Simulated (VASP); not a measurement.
# HfTeSe (P3m1) in VASP: further runs, part 2 of 2

VASP 6.6.1.

## 5. Single point, PBEsol+D3(BJ)

This run uses another cell than the first one, of 31.05 Å³/atom, 1.082 times its volume.

Contents of INCAR:

```
SYSTEM = HfTeSe
PREC     = Accurate       ! precision mode
ENCUT    = 500            ! plane-wave cutoff, eV
EDIFF    = 1E-6           ! SCF threshold, eV
ISMEAR   = -1             ! smearing method
SIGMA    = 0.05           ! smearing width, eV
LREAL    = .False.        ! projectors in reciprocal space
LASPH    = .True.         ! aspherical terms in the spheres
NELM     = 120            ! most SCF steps
ALGO     = Normal         ! electronic algorithm
ISIF     = 2              ! what is computed and relaxed
LWAVE    = .False.        ! write WAVECAR
LCHARG   = .False.        ! write CHGCAR
GGA      = PS             ! functional
IVDW     = 12             ! dispersion correction
NBANDS   = 18             ! bands
GGA_COMPAT= .False.
```

Contents of KPOINTS:

```
Automatic mesh
0
Gamma
  5 5 3
  0 0 0
```

Contents of POSCAR:

```
HfTeSe
1.0
    3.9518666546      0.0000000000      0.0000000000
   -1.9759384146      3.4224155635      0.0000000000
    0.0000000000      0.0000000000      6.8878497912
Hf Te Se
1 1 1
Direct
    0.0000000000      0.0000000000      0.9817700000
    0.6666666667      0.3333333333      0.2507200000
    0.3333333333      0.6666666667      0.7675200000
```

Potentials or basis: VASP PAW PBE potentials, release 64 (Hf_pv, Te, Se).

Started as:

```bash
$ cat potpaw_PBE.64/Hf_pv/POTCAR potpaw_PBE.64/Te/POTCAR potpaw_PBE.64/Se/POTCAR > POTCAR
$ mpirun -np 1 vasp_std > vasp.out
```

OUTCAR:

```text
SYSTEM = HfTeSe
   PREC = Accurate
   ENCUT = 500
   EDIFF = 1E-6
   ISMEAR = -1
   LREAL = .False.
   LASPH = .True.
   NELM = 120
   ISIF = 2
   GGA = PS
   IVDW = 12
 IVDW          = 12

 ion  position               nearest neighbor table
   1  0.000  0.000  0.982-   3 2.72   3 2.72   3 2.72   2 2.94   2 2.94   2 2.94
   2  0.667  0.333  0.251-   1 2.94   1 2.94   1 2.94
   3  0.333  0.667  0.768-   1 2.72   1 2.72   1 2.72

  LATTYP: Found a hexagonal cell.
 ALAT       =     3.9518666546
 C/A-ratio  =     1.7429357803

[... 429 lines left out ...]

 Edisp (eV)   -1.03893

 E8    (eV) :    -0.7201

  FORCE on cell =-STRESS in cart. coord.  units (eV):
  Direction    XX          YY          ZZ          XY          YZ          ZX
  --------------------------------------------------------------------------------------
  -------------------------------------------------------------------------------------
  Total      -4.16732    -4.16732    -3.24617     0.00001     0.00000     0.00000
  in kB     -71.67193   -71.67187   -55.82948     0.00011     0.00000     0.00000
  external pressure =      -66.39 kB  Pullay stress =        0.00 kB

 VOLUME and BASIS-vectors are now :
 -----------------------------------------------------------------------------
  energy-cutoff  :      500.00
  volume of cell :       93.16
      direct lattice vectors                 reciprocal lattice vectors
     3.951866655  0.000000000  0.000000000     0.253044975  0.146096018  0.000000000
    -1.975938415  3.422415563  0.000000000     0.000000000  0.292191285  0.000000000
     0.000000000  0.000000000  6.887849791     0.000000000  0.000000000  0.145183189

 POSITION                                       TOTAL-FORCE (eV/Angst)
 -----------------------------------------------------------------------------------
      0.00000      0.00000      6.76228         0.000000      0.000000     -0.050648
      1.97593      1.14081      1.72692         0.000000     -0.000000     -0.485006
     -0.00000      2.28161      5.28656        -0.000000      0.000000      0.535654
 -----------------------------------------------------------------------------------
    total drift:                               -0.000015      0.000004      0.000247

  FREE ENERGIE OF THE ION-ELECTRON SYSTEM (eV)
  ---------------------------------------------------
  free  energy   TOTEN  =       -21.9122444179 eV

  energy  without entropy=      -21.8988905285  energy(sigma->0) =      -21.90556747
```

OSZICAR:

```text
N       E                     dE             d eps       ncg     rms          rms(c)
DAV:   1     0.813995607532E+02    0.81400E+02   -0.98261E+03   432   0.100E+03
DAV:   2    -0.171074049017E+02   -0.98507E+02   -0.96119E+02   580   0.210E+02
DAV:   3    -0.221935516686E+02   -0.50861E+01   -0.50555E+01   558   0.398E+01
DAV:   4    -0.222653278992E+02   -0.71776E-01   -0.71742E-01   642   0.534E+00
DAV:   5    -0.222656800168E+02   -0.35212E-03   -0.35210E-03   574   0.312E-01    0.398E+01
DAV:   6    -0.209773640130E+02    0.12883E+01   -0.34141E+00   452   0.819E+00    0.298E+01
DAV:   7    -0.208934440516E+02    0.83920E-01   -0.10820E+00   458   0.553E+00    0.252E+00
DAV:   8    -0.208771513257E+02    0.16293E-01   -0.74199E-02   472   0.150E+00    0.106E+00
DAV:   9    -0.208731349892E+02    0.40163E-02   -0.18174E-02   526   0.710E-01    0.273E-01
DAV:  10    -0.208732926382E+02   -0.15765E-03   -0.25641E-03   478   0.249E-01    0.133E-01
DAV:  11    -0.208733166396E+02   -0.24001E-04   -0.72406E-05   530   0.484E-02    0.879E-02
DAV:  12    -0.208733162972E+02    0.34242E-06   -0.18127E-05   480   0.213E-02    0.156E-02
DAV:  13    -0.208733178764E+02   -0.15793E-05   -0.58323E-06   530   0.122E-02    0.738E-03
DAV:  14    -0.208733180195E+02   -0.14310E-06   -0.38431E-07   280   0.349E-03
   1 F= -.21912244E+02 E0= -.21905567E+02  d E =-.133539E-01
```

stdout:

```text
POSCAR found type information on POSCAR HfTeSe
 POSCAR found :  3 types and       3 ions
 scaLAPACK will be used
 -----------------------------------------------------------------------------
|                                                                             |
|                                                                             |
|     You enforced a specific xc type in the INCAR file but a different       |
|     I HOPE YOU KNOW WHAT YOU ARE DOING!                                     |
|                                                                             |
 -----------------------------------------------------------------------------

 LDA part: xc-table for (Slater+PW92), standard interpolation
 POSCAR, INCAR and KPOINTS ok, starting setup
 FFT: planning ... GRIDC
 FFT: planning ... GRID_SOFT
 FFT: planning ... GRID
 WAVECAR not read
 entering main loop
```

Run time: 30 s. Hardware: 1 thread of Intel Xeon 6975P-C, shared host; peak memory 0.22 GiB.

Results:

* Free energy: -21.9122 eV
* Pressure: -6.6 GPa
* Largest force: 0.536 eV/Å
* Dispersion energy per atom: -0.346 eV

Forces in eV/Å, atoms in the order of the input:
```
Hf   0.000  0.000 -0.051
Te   0.000  0.000 -0.485
Se   0.000  0.000  0.536
```

Stress tensor (GPa, compression positive):
```
-7.17  0.00  0.00
 0.00 -7.17  0.00
 0.00  0.00 -5.58
```

Levels at points of the mesh, in eV from the Fermi level:
```
           k point  band 8  band 9  band 10  band 11  band 12  band 13  band 14  band 15
(0.00, 0.00, 0.00)   -2.90   -0.73     0.02     0.02     0.78     0.78     1.09     2.96
```

Caveat: the k points lie up to 0.37 Å⁻¹ apart; three body term missing; the PAW data sets were made with another functional, which shifts forces and pressure a little; spin-orbit coupling is left out, which moves the levels of the heavy elements.

## 6. Single point, PBEsol+D3(BJ)

This run uses another cell than the first one, of 31.84 Å³/atom, 1.110 times its volume.

Contents of INCAR:

```
SYSTEM = HfTeSe
  PREC = Accurate
  ENCUT = 500
  EDIFF = 1E-6
  ISMEAR = -1
  SIGMA = 0.05
  LREAL = .FALSE.
  LASPH = .TRUE.
  NELM = 120
  ALGO = Normal
  ISIF = 2
  LWAVE = .FALSE.
  LCHARG = .TRUE.
  GGA = PS
  IVDW = 12
  LELF = .TRUE.
  LVHAR = .TRUE.
  NBANDS = 18
  GGA_COMPAT = .FALSE.
```

Contents of KPOINTS:

```
Automatic mesh
0
G
  5 5 3
  0 0 0
```

Contents of POSCAR:

```
HfTeSe
1.0
    3.9849382060      0.0000000000      0.0000000000
   -1.9924742329      3.4510563558      0.0000000000
    0.0000000000      0.0000000000      6.9454913815
Hf Te Se
1 1 1
Direct
    0.0000000000      0.0000000000      0.9817700000
    0.6666666667      0.3333333333      0.2507200000
    0.3333333333      0.6666666667      0.7675200000
```

Potentials or basis: VASP PAW PBE potentials, release 64 (Hf_pv, Te, Se).

Started as:

```bash
$ cat potpaw_PBE.64/Hf_pv/POTCAR potpaw_PBE.64/Te/POTCAR potpaw_PBE.64/Se/POTCAR > POTCAR
$ mpirun -np 1 vasp_std > vasp.out
```

Wall time 32 s (1 thread of Intel Xeon 6975P-C, shared host); peak memory 0.23 GiB.

Results (log left out):

```
Free energy                : -21.8065 eV
Pressure                   : -7.7 GPa
Largest force              : 0.750 eV/Å
Band gap on the k mesh     : 0.07 eV, indirect (least direct gap 0.78 eV)
Dispersion energy per atom : -0.338 eV
```

Forces in eV/Å, atoms in the order of the input:
```
Hf   0.000  0.000 -0.011
Te   0.000  0.000 -0.739
Se   0.000  0.000  0.750
```

Stress tensor (GPa, compression positive):
```
-8.19  0.00  0.00
 0.00 -8.19  0.00
 0.00  0.00 -6.77
```

Levels at points of the mesh, in eV from the valence-band top:
```
           k point  band 8  band 9  band 10  band 11  band 12  band 13  band 14  band 15
(0.00, 0.00, 0.00)   -2.84   -0.73     0.00     0.00     0.78     0.78     1.07     2.85
```

Caveat: three body term missing; the PAW data sets were made with another functional, which shifts forces and pressure a little; spin-orbit coupling is left out, which moves the levels of the heavy elements. A k mesh can miss the band edges.

## 7. Summary

```tsv
cell	gap on the mesh (eV)	pressure (GPa)	largest force (eV/Å)
a = 3.849, b = 3.849, c = 6.709 Å, angles 90.0, 90.0, 120.0°, 3 atoms	none	-2.4	0.45
a = 3.884, b = 3.884, c = 6.770 Å, angles 90.0, 90.0, 120.0°, 3 atoms	none	-4.0	0.14
a = 3.918, b = 3.918, c = 6.829 Å, angles 90.0, 90.0, 120.0°, 3 atoms	none	-5.4	0.30
a = 3.952, b = 3.952, c = 6.888 Å, angles 90.0, 90.0, 120.0°, 3 atoms	-	-6.6	0.54
a = 3.985, b = 3.985, c = 6.945 Å, angles 90.0, 90.0, 120.0°, 3 atoms	0.07	-7.7	0.75
```

Alike in all rows: task single point; level PBEsol+D3(BJ); potentials or basis VASP PAW PBE potentials, release 64 (Hf_pv, Te, Se); no spin polarisation; k mesh 5 × 5 × 3; cutoff (eV) 500; smearing fermi-dirac 0.05 eV.

Caveats: some runs use coarse meshes; three body term missing; the PAW data sets were made with another functional, which shifts forces and pressure a little; spin-orbit coupling is left out, which moves the levels of the heavy elements.

Total energies depend on the potentials used, so only differences within one code and one set of settings carry meaning.
